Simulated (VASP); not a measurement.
# KMgH3 (Cmmm) in VASP: notebook

The runs below take KMgH3 through single point, with r2SCAN.

Program: VASP 6.6.1. These are calculated values, not measurements. Logs are shortened: lines on timing, memory, paths and dates and some standing lists are left out, and cuts for length are marked.

**1. The cell of the first run**

The structure is orthorhombic, space group Cmmm (No. 65). Conventional cell: a = 5.443 Å, b = 5.941 Å, c = 4.025 Å, α = 90.00°, β = 90.00°, γ = 90.00°. Within 3.6 Å of K (site symmetry mmm) lie 12 H at 2.72 to 2.97 Å and 8 Mg at 3.38 to 3.59 Å. Within 2.7 Å of Mg (site symmetry mmm) lie 6 H at 2.01 Å. H (site symmetry 2/m) has 2 Mg at 2.01 Å and 8 H at 2.72 to 2.97 Å and 4 K at 2.85 Å within 3.0 Å. H (site symmetry mmm) has 2 Mg at 2.01 Å and 4 K at 2.72 to 2.97 Å and 8 H at 2.85 Å within 3.0 Å.

**2. Single point, r2SCAN (strain +0.0875 x Voigt [0, 0, 0, 0, 0, 1])**

Contents of POSCAR:

```
KMgH3
1.0
    4.0250000000      0.1760937500      0.0000000000
    0.1760937500      4.0250000000      0.0000000000
    0.0000000000      0.0000000000      4.0250000000
K Mg H
1 1 3
Direct
    0.0000000000      0.0000000000      0.0000000000
    0.5000000000      0.5000000000      0.5000000000
    0.0000000000      0.5000000000      0.5000000000
    0.5000000000      0.0000000000      0.5000000000
    0.5000000000      0.5000000000      0.0000000000
```

Contents of INCAR.step1:

```
ALGO = Normal ; EDIFF = 1E-5
ENCUT = 660 ; GGA = PE
GGA_COMPAT = F ; ISMEAR = 0
LASPH = T ; LCHARG = F
LREAL = F ; LWAVE = T
NBANDS = 15 ; NELM = 120
PREC = Accurate ; SIGMA = 0.05
```

Contents of INCAR.step2:

```
ALGO = Normal ; EDIFF = 1E-6
ENCUT = 660 ; GGA_COMPAT = F
ISIF = 2 ; ISMEAR = 0
ISTART = 1 ; LASPH = T
LCHARG = T ; LELF = T
LMIXTAU = T ; LREAL = F
LVHAR = T ; LWAVE = F
METAGGA = R2SCAN ; NBANDS = 15
NELM = 120 ; PREC = Accurate
SIGMA = 0.05
```

Contents of KPOINTS:

```
k-points
0
Gamma
  6 6 6
```

Potentials or basis: VASP PAW PBE potentials, release 64 (K_sv, Mg, H).

Command:

```bash
$ cat potpaw_PBE.64/K_sv/POTCAR potpaw_PBE.64/Mg/POTCAR potpaw_PBE.64/H/POTCAR > POTCAR
$ cp INCAR.step1 INCAR
$ mpirun -np 1 vasp_std > vasp.out
$ cp INCAR.step2 INCAR
$ mpirun -np 1 vasp_std > vasp.out
```

OUTCAR:

```text
EDIFF = 1E-6
   ENCUT = 660
   ISIF = 2
   ISMEAR = 0
   ISTART = 1
   LASPH = T
   LREAL = F
   METAGGA = R2SCAN
   NELM = 120
   PREC = Accurate

 ion  position               nearest neighbor table
   1  0.000  0.000  0.000-   2 3.38   2 3.38   2 3.38   2 3.38   2 3.59   2 3.59   2 3.59   2 3.59

   2  0.500  0.500  0.500-   5 2.01   5 2.01   3 2.01   4 2.01   4 2.01   3 2.01   1 3.38   1 3.38
                             1 3.38   1 3.38   1 3.59   1 3.59   1 3.59   1 3.59
   3  0.000  0.500  0.500-   2 2.01   2 2.01
   4  0.500  0.000  0.500-   2 2.01   2 2.01
   5  0.500  0.500  0.000-   2 2.01   2 2.01

  LATTYP: Found a base centered orthorhombic cell.
 ALAT       =     5.4431754191
 B/A-ratio  =     1.0915032680
 C/A-ratio  =     0.7394580718

  Lattice vectors:

 A1 = (  -0.1760937500,  -4.0250000000,   0.0000000000)
 A2 = (   4.0250000000,   0.1760937500,   0.0000000000)
 A3 = (   0.0000000000,   0.0000000000,   4.0250000000)

Analysis of symmetry for initial positions (statically):
=====================================================================
 Subroutine PRICEL returns:
 Original cell was already a primitive cell.

 Routine SETGRP: Setting up the symmetry group for a
 base centered orthorhombic supercell.

 Subroutine GETGRP returns: Found  8 space group operations
 (whereof  8 operations were pure point group operations)
 out of a pool of  8 trial point group operations.

The static configuration has the point symmetry D_2h.

Analysis of symmetry for dynamics (positions and initial velocities):
=====================================================================
 Subroutine PRICEL returns:
 Original cell was already a primitive cell.

 Routine SETGRP: Setting up the symmetry group for a
 base centered orthorhombic supercell.

 Subroutine GETGRP returns: Found  8 space group operations
 (whereof  8 operations were pure point group operations)
 out of a pool of  8 trial point group operations.

The dynamic configuration has the point symmetry D_2h.

 Subroutine INISYM returns: Found  8 space group operations
 (whereof  8 operations are pure point group operations),
 and found     1 'primitive' translations

----------------------------------------------------------------------------------------

                                     Primitive cell

  volume of cell :      65.0827

  direct lattice vectors                    reciprocal lattice vectors
     4.025000000  0.176093750  0.000000000     0.248923660 -0.010890410  0.000000000
     0.176093750  4.025000000  0.000000000    -0.010890410  0.248923660  0.000000000
     0.000000000  0.000000000  4.025000000     0.000000000  0.000000000  0.248447205

  length of vectors
     4.028850209  4.028850209  4.025000000     0.249161774  0.249161774  0.248447205

  position of ions in fractional coordinates (direct lattice)
     0.000000000  0.000000000  0.000000000
     0.500000000  0.500000000  0.500000000
     1.000000000  0.500000000  0.500000000
     0.500000000  1.000000000  0.500000000
     0.500000000  0.500000000  0.000000000

  ion indices of the primitive-cell ions
   primitive index   ion index
                 1           1
                 2           2
                 3           3
                 4           4
                 5           5

----------------------------------------------------------------------------------------

 KPOINTS: k-points

Automatic generation of k-mesh.
 Grid dimensions read from file:
 generate k-points for:    6    6    6

 Generating k-lattice:

  Cartesian coordinates                     Fractional coordinates (reciprocal lattice)
     0.041487277 -0.001815068  0.000000000     0.166666667 -0.000000000  0.000000000
    -0.001815068  0.041487277  0.000000000    -0.000000000  0.166666667  0.000000000
     0.000000000  0.000000000  0.041407867     0.000000000  0.000000000  0.166666667

  Length of vectors
     0.041526962  0.041526962  0.041407867

  Shift w.r.t. Gamma in fractional coordinates (k-lattice)
     0.000000000  0.000000000  0.000000000

 Subroutine IBZKPT returns following result:
 ===========================================

 Found     52 irreducible k-points:

 Following reciprocal coordinates:
            Coordinates               Weight
  0.000000  0.000000  0.000000      1.000000
  0.166667 -0.000000  0.000000      4.000000
  0.333333 -0.000000  0.000000      4.000000
  0.500000 -0.000000  0.000000      2.000000
  0.166667  0.166667  0.000000      2.000000
  0.333333  0.166667  0.000000      4.000000
[... 16 lines left out ...]
  0.333333  0.333333  0.166667      4.000000
  0.500000  0.333333  0.166667      8.000000
 [... further k-points ...]
   k-points           NKPTS =     52   k-points in BZ     NKDIM =     52   number of bands    NBANDS=     15
   number of dos      NEDOS =    301   number of ions     NIONS =      5
   total plane-waves  NPLWV =  46656
   dimension x,y,z NGX =    36 NGY =   36 NGZ =   36
   dimension x,y,z NGXF=    72 NGYF=   72 NGZF=   72
   ions per type =               1   1   3
   NGX,Y,Z   is equivalent  to a cutoff of  14.85, 14.85, 14.87 a.u.
   NGXF,Y,Z  is equivalent  to a cutoff of  29.71, 29.71, 29.74 a.u.
 SYSTEM =  unknown system
   PREC   = accura    normal or accurate (medium, high low for compatibility)
   ISTART =      1    job   : 0-new  1-cont  2-samecut
   ICHARG =      0    charge: 1-file 2-atom 10-const
   ISPIN  =      1    spin polarized calculation?
   LNONCOLLINEAR =      F non collinear calculations
   LSORBIT =      F    spin-orbit coupling
   LASPH  =      T    aspherical Exc in radial PAW
   ENCUT  =  660.0 eV  48.51 Ry    6.96 a.u.   8.44  8.44  8.43*2*pi/ulx,y,z
   NELM   =    120;   NELMIN=  2; NELMDL=  0     # of ELM steps
   EDIFF  = 0.1E-05   stopping-criterion for ELM
   LREAL  =      F    real-space projection
   EDIFFG = 0.1E-04   stopping-criterion for IOM
   NSW    =      0    number of steps for IOM
   IBRION =     -1    ionic relax: 0-MD 1-quasi-New 2-CG
   NFREE  =      0    steps in history (QN), initial steepest desc. (CG)
   ISIF   =      2    stress and relaxation
   ISYM   =      2    0-nonsym 1-usesym 2-fastsym
   POTIM  = 0.5000    time-step for ionic-motion
   TEBEG  =    0.0;   TEEND  =   0.0 temperature during run
   PSTRESS=    0.0 pullay stress
   NELECT =      14.0000    total number of electrons
   NUPDOWN=      -1.0000    fix difference up-down
   EMIN   =  10.00;   EMAX   =-10.00  energy-range for DOS
   EFERMI =   0.00;   METHOD = LEGACY
   ISMEAR =     0;   SIGMA  =   0.05  broadening in eV -4-tet -1-fermi 0-gaus
   EFERMI_NEDOS =   21; number of points for ismear=-14 and -15
   IALGO  =     38    algorithm
   IMIX   =      4    mixing-type and parameters
     AMIX     =   0.40;   BMIX     =  1.00
     AMIX_MAG =   1.60;   BMIX_MAG =  1.00
  volume/ion in A,a.u.               =      13.02        87.84
  Fermi-wavevector in a.u.,A,eV,Ry     =   0.980910  1.853650 13.091303  0.962184
  Thomas-Fermi vector in A             =   2.111876
   LORBIT       =      0    0 simple, 1 ext, 2 COOP (PROOUT), +10 PAW based schemes
   METAGGA = R2SCAN    functional components
   LHFCALC =     F    Hartree Fock is set to
   AEXX    =    0.0000 exact exchange contribution
   IVDW    =     0    specifies the selected vdW correction
   LEPSILON=     F    determine dielectric tensor
   LRPA    =     F    only Hartree local field effects (RPA)
 non-spin polarized calculation
 Gauss-broadening in eV      SIGMA  =   0.05
  energy-cutoff  :      660.00
  volume of cell :       65.08
 maximum number of plane-waves:      2541
 NGX is ok and might be reduce to    36
   NGX = 17   NGY = 17   NGZ = 17

 number of electron      14.0000001 magnetization

 Free energy of the ion-electron system (eV)
  ---------------------------------------------------
  ext. energy  EPLUGINS =         0.00000000
  ---------------------------------------------------
  free energy    TOTEN  =       -22.26145549 eV

  energy without entropy =      -22.26145549  energy(sigma->0) =      -22.26145549

 E-fermi :  -0.2156     XC(G=0):  -8.7101

 val. band max:       -0.4945241840   @ k =   0.0000   0.0000   0.5000
 cond. band min:       2.4999571224   @ k =   0.5000   0.5000   0.5000
 fundamental gap:      2.9944813064
 Fermi energy:        -0.2156079789

 k-point     1 :       0.0000    0.0000    0.0000
  band No.  band energies     occupation
      1     -30.6698      2.00000
      2     -13.3773      2.00000
      3     -13.3652      2.00000
      4     -13.3427      2.00000
      5      -6.0060      2.00000
      6      -1.0034      2.00000
      7      -0.9225      2.00000
      8       5.9325      0.00000
      9       5.9420      0.00000
     10       5.9918      0.00000
     11       8.0089      0.00000
     12       8.3303      0.00000
     13       9.1273      0.00000
     14       9.5193      0.00000
     15       9.5634      0.00000

 k-point     2 :       0.1667   -0.0000    0.0000
  band No.  band energies     occupation
      1     -30.6670      2.00000
      2     -13.4256      2.00000
      3     -13.3603      2.00000
      4     -13.3513      2.00000
      5      -5.7393      2.00000
      6      -1.3697      2.00000
      7      -0.8835      2.00000
      8       5.8207      0.00000
      9       5.8250      0.00000
     10       6.1607      0.00000
     11       7.5217      0.00000
     12       8.5400      0.00000
     13       9.2487      0.00000
     14       9.4296      0.00000
     15       9.5326      0.00000
[... 365 lines left out ...]
      3     -13.4852      2.00000
      4     -13.3829      2.00000
      5      -4.2345      2.00000
      6      -2.0207      2.00000
      7      -1.9051      2.00000
      8       4.4072      0.00000
      9       5.0222      0.00000
     10       6.9836      0.00000
     11       7.2940      0.00000
     12       8.0244      0.00000
     13       9.3699      0.00000
     14       9.9724      0.00000
     15      10.7150      0.00000

 k-point    24 :       0.5000    0.3333    0.1667
  band No.  band energies     occupation
      1     -30.6478      2.00000
      2     -13.5382      2.00000
      3     -13.4783      2.00000
      4     -13.3764      2.00000
      5      -3.6498      2.00000
      6      -2.6670      2.00000
      7      -1.8879      2.00000
      8       4.3452      0.00000
      9       5.0115      0.00000
     10       6.3899      0.00000
     11       7.1846      0.00000
     12       8.5111      0.00000
     13       9.3139      0.00000
     14      10.5644      0.00000
     15      11.0447      0.00000

 [... further k-points ...]

------------------------ aborting loop because EDIFF is reached ----------------------------------------

  FORCE on cell =-STRESS in cart. coord.  units (eV):
  Direction    XX          YY          ZZ          XY          YZ          ZX
  --------------------------------------------------------------------------------------
  -------------------------------------------------------------------------------------
  Total       -0.3077515     -0.3077515     -0.3763927     -1.4673019      0.0000000      0.0000000
  in kB       -7.5760908     -7.5760908     -9.2658708    -36.1213904      0.0000000      0.0000000
  external PRESSURE =      -8.1393508 kB  Pullay stress =       0.0000000 kB

 VOLUME and BASIS-vectors are now :
 -----------------------------------------------------------------------------
  energy-cutoff  :      660.00
  volume of cell :       65.08
      direct lattice vectors                 reciprocal lattice vectors
     4.025000000  0.176093750  0.000000000     0.248923660 -0.010890410  0.000000000
     0.176093750  4.025000000  0.000000000    -0.010890410  0.248923660  0.000000000
     0.000000000  0.000000000  4.025000000     0.000000000  0.000000000  0.248447205

 POSITION                                       TOTAL-FORCE (eV/Angst)
 -----------------------------------------------------------------------------------
      0.00000      0.00000      0.00000         0.000000      0.000000      0.000000
      2.10055      2.10055      2.01250        -0.000000      0.000000      0.000000
      0.08805      2.01250      2.01250         0.000000      0.000000      0.000000
      2.01250      0.08805      2.01250         0.000000      0.000000      0.000000
      2.10055      2.10055      0.00000        -0.000000     -0.000000      0.000000
 -----------------------------------------------------------------------------------
    total drift:                                0.000000     -0.000000     -0.000000

  FREE ENERGIE OF THE ION-ELECTRON SYSTEM (eV)
  ---------------------------------------------------
  free  energy   TOTEN  =       -22.2614554890 eV

  energy  without entropy=      -22.2614554890  energy(sigma->0) =      -22.26145549
```

Wall time 2.2 min (1 thread of AMD EPYC 9R45 (Zen 5), shared host); peak memory 0.24 GiB.

Results:

```yaml
Free_energy: -22.2615 eV
Pressure: -0.8 GPa
Band_gap_on_the_k_mesh: 2.99 eV (least direct gap 4.80 eV)
```

Caveat: the cell differs from its parent crystal (strain +0.0875 x Voigt [0, 0, 0, 0, 0, 1]); the PAW data sets were made with another functional, which shifts forces and pressure a little. A k mesh can miss the band edges.

**3. Single point, r2SCAN (strain +0.0625 x Voigt [0, 0, 0, 0, 0, 1])**

Edit POSCAR of step 2 so:

```diff
@@ -2,4 +2,4 @@
 1.0
-    4.0250000000      0.1760937500      0.0000000000
-    0.1760937500      4.0250000000      0.0000000000
+    4.0250000000      0.1257812500      0.0000000000
+    0.1257812500      4.0250000000      0.0000000000
     0.0000000000      0.0000000000      4.0250000000
```

Contents of INCAR.step1:

```
PREC = Accurate
ENCUT = 660
ISMEAR = 0
SIGMA = 0.05
LREAL = F
LASPH = T
NELM = 120
NBANDS = 15
GGA = PE
ALGO = Normal
EDIFF = 1E-5
LWAVE = T
LCHARG = F
GGA_COMPAT = F
```

Contents of INCAR.step2:

```
PREC = Accurate
ENCUT = 660
EDIFF = 1E-6
ISMEAR = 0
SIGMA = 0.05
LREAL = F
LASPH = T
NELM = 120
ALGO = Normal
ISIF = 2
LWAVE = F
LCHARG = F
METAGGA = R2SCAN
LMIXTAU = T
NBANDS = 15
ISTART = 1
GGA_COMPAT = F
```

Contents of KPOINTS:

```
Automatic mesh
0
Gamma
  6 6 6
```

Potentials or basis: VASP PAW PBE potentials, release 64 (K_sv, Mg, H).

Command:

```bash
$ cat potpaw_PBE.64/K_sv/POTCAR potpaw_PBE.64/Mg/POTCAR potpaw_PBE.64/H/POTCAR > POTCAR
$ cp INCAR.step1 INCAR
$ mpirun -np 1 vasp_std > vasp.out
$ cp INCAR.step2 INCAR
$ mpirun -np 1 vasp_std > vasp.out
```

It took 2.1 min on 1 thread of AMD EPYC 9R45 (Zen 5), shared host; peak memory 0.24 GiB.

Results (log left out):

```yaml
Free_energy: -22.2926 eV
Pressure: -0.9 GPa
Band_gap_on_the_k_mesh: 3.03 eV (least direct gap 4.91 eV)
```

Stress tensor (GPa, compression positive):
```
-0.87 -2.56  0.00
-2.56 -0.87  0.00
 0.00  0.00 -0.96
```

Levels at points of the mesh, in eV from the valence-band top:
```
           k point  band 4  band 5  band 6  band 7  band 8  band 9  band 10  band 11
(0.00, 0.00, 0.00)  -12.82   -5.48   -0.47   -0.43    6.45    6.45     6.49     8.66
(0.50, 0.00, 0.00)  -12.82   -3.81   -2.72   -0.03    5.90    6.02     6.63     8.32
(0.50, 0.50, 0.00)  -12.80   -2.85   -2.16   -1.71    4.23    6.91     7.53     7.67
(0.00, 0.00, 0.50)  -12.81   -3.82   -2.73    0.00    5.87    6.21     6.53     8.19
(0.50, 0.00, 0.50)  -12.80   -2.84   -1.94   -1.94    4.25    6.65     7.61     7.87
(0.50, 0.50, 0.50)  -12.96   -2.29   -2.10   -1.87    3.03    6.03     6.34     6.63
```

Caveat: the cell differs from its parent crystal (strain +0.0625 x Voigt [0, 0, 0, 0, 0, 1]); the PAW data sets were made with another functional, which shifts forces and pressure a little.

**4. Single point, r2SCAN (strain +0.0375 x Voigt [0, 0, 0, 0, 0, 1])**

Edit POSCAR of step 3 so:

```diff
@@ -2,4 +2,4 @@
 1.0
-    4.0250000000      0.1257812500      0.0000000000
-    0.1257812500      4.0250000000      0.0000000000
+    4.0250000000      0.0754687500      0.0000000000
+    0.0754687500      4.0250000000      0.0000000000
     0.0000000000      0.0000000000      4.0250000000
```

Contents of INCAR.step1:

```
PREC     = Accurate       # precision mode
ENCUT    = 660            # plane-wave cutoff, eV
ISMEAR   = 0              # smearing method
SIGMA    = 0.05           # smearing width, eV
LREAL    = F              # projectors in reciprocal space
LASPH    = T              # aspherical terms in the spheres
NELM     = 120            # most SCF steps
NBANDS   = 15             # bands
GGA      = PE             # functional
ALGO     = Normal         # electronic algorithm
EDIFF    = 1E-5           # SCF threshold, eV
LWAVE    = T              # write WAVECAR
LCHARG   = F              # write CHGCAR
GGA_COMPAT= F
```

Contents of INCAR.step2:

```
PREC     = Accurate       # precision mode
ENCUT    = 660            # plane-wave cutoff, eV
EDIFF    = 1E-6           # SCF threshold, eV
ISMEAR   = 0              # smearing method
SIGMA    = 0.05           # smearing width, eV
LREAL    = F              # projectors in reciprocal space
LASPH    = T              # aspherical terms in the spheres
NELM     = 120            # most SCF steps
ALGO     = Normal         # electronic algorithm
ISIF     = 2              # what is computed and relaxed
LWAVE    = F              # write WAVECAR
LCHARG   = F              # write CHGCAR
METAGGA  = R2SCAN         # meta-GGA
LMIXTAU  = T            
NBANDS   = 15             # bands
ISTART   = 1            
GGA_COMPAT= F
```

Contents of KPOINTS:

```
regular mesh
0
Gamma
  6 6 6
```

Command:

```bash
$ cat potpaw_PBE.64/K_sv/POTCAR potpaw_PBE.64/Mg/POTCAR potpaw_PBE.64/H/POTCAR > POTCAR
$ cp INCAR.step1 INCAR
$ mpirun -np 1 vasp_std > vasp.out
$ cp INCAR.step2 INCAR
$ mpirun -np 1 vasp_std > vasp.out
```

It took 2.1 min on 1 thread of AMD EPYC 9R45 (Zen 5), shared host; peak memory 0.24 GiB.

It converged, with:

- Free energy: -22.3132 eV
- Pressure: -1.0 GPa
- Band gap on the k mesh: 3.06 eV (least direct gap 5.01 eV)

Stress tensor (GPa, compression positive):
```
-0.95 -1.53  0.00
-1.53 -0.95  0.00
 0.00  0.00 -0.98
```

Levels at points of the mesh, in eV from the valence-band top:
| k point | band 3 | band 4 | band 5 | band 6 | band 7 | band 8 | band 9 | band 10 | band 11 | band 12 |
| --- | --- | --- | --- | --- | --- | --- | --- | --- | --- | --- |
| (0.00, 0.00, 0.00) | -12.82 | -12.81 | -5.47 | -0.44 | -0.43 | 6.47 | 6.47 | 6.49 | 8.78 | 8.85 |
| (0.50, 0.00, 0.00) | -12.80 | -12.80 | -3.80 | -2.71 | -0.01 | 6.00 | 6.04 | 6.58 | 8.33 | 9.56 |
| (0.50, 0.50, 0.00) | -12.99 | -12.78 | -2.83 | -2.06 | -1.79 | 4.26 | 6.91 | 7.58 | 7.66 | 8.73 |
| (0.00, 0.00, 0.50) | -12.80 | -12.79 | -3.81 | -2.71 | 0.00 | 5.95 | 6.15 | 6.54 | 8.28 | 9.63 |
| (0.50, 0.00, 0.50) | -12.99 | -12.78 | -2.82 | -1.93 | -1.93 | 4.27 | 6.80 | 7.62 | 7.73 | 8.68 |
| (0.50, 0.50, 0.50) | -12.95 | -12.95 | -2.19 | -2.08 | -1.94 | 3.06 | 6.15 | 6.34 | 6.51 | 10.97 |

Caveat: the cell differs from its parent crystal (strain +0.0375 x Voigt [0, 0, 0, 0, 0, 1]); the PAW data sets were made with another functional, which shifts forces and pressure a little. A k mesh can miss the band edges.

**5. Summary**

```tsv
cell	gap on the mesh (eV)	pressure (GPa)
a = 4.029, b = 4.029, c = 4.025 Å, angles 90.0, 90.0, 85.0°, 5 atoms	2.99	-0.8
a = 4.027, b = 4.027, c = 4.025 Å, angles 90.0, 90.0, 86.4°, 5 atoms	3.03	-0.9
a = 4.026, b = 4.026, c = 4.025 Å, angles 90.0, 90.0, 87.9°, 5 atoms	3.06	-1.0
```

Alike in all rows: task single point; level r2SCAN; potentials or basis VASP PAW PBE potentials, release 64 (K_sv, Mg, H); no spin polarisation; k mesh 6 × 6 × 6; cutoff (eV) 660; smearing gaussian 0.05 eV.

Caveats: the PAW data sets were made with another functional, which shifts forces and pressure a little.

Total energies depend on the potentials used, so only differences within one code and one set of settings carry meaning.
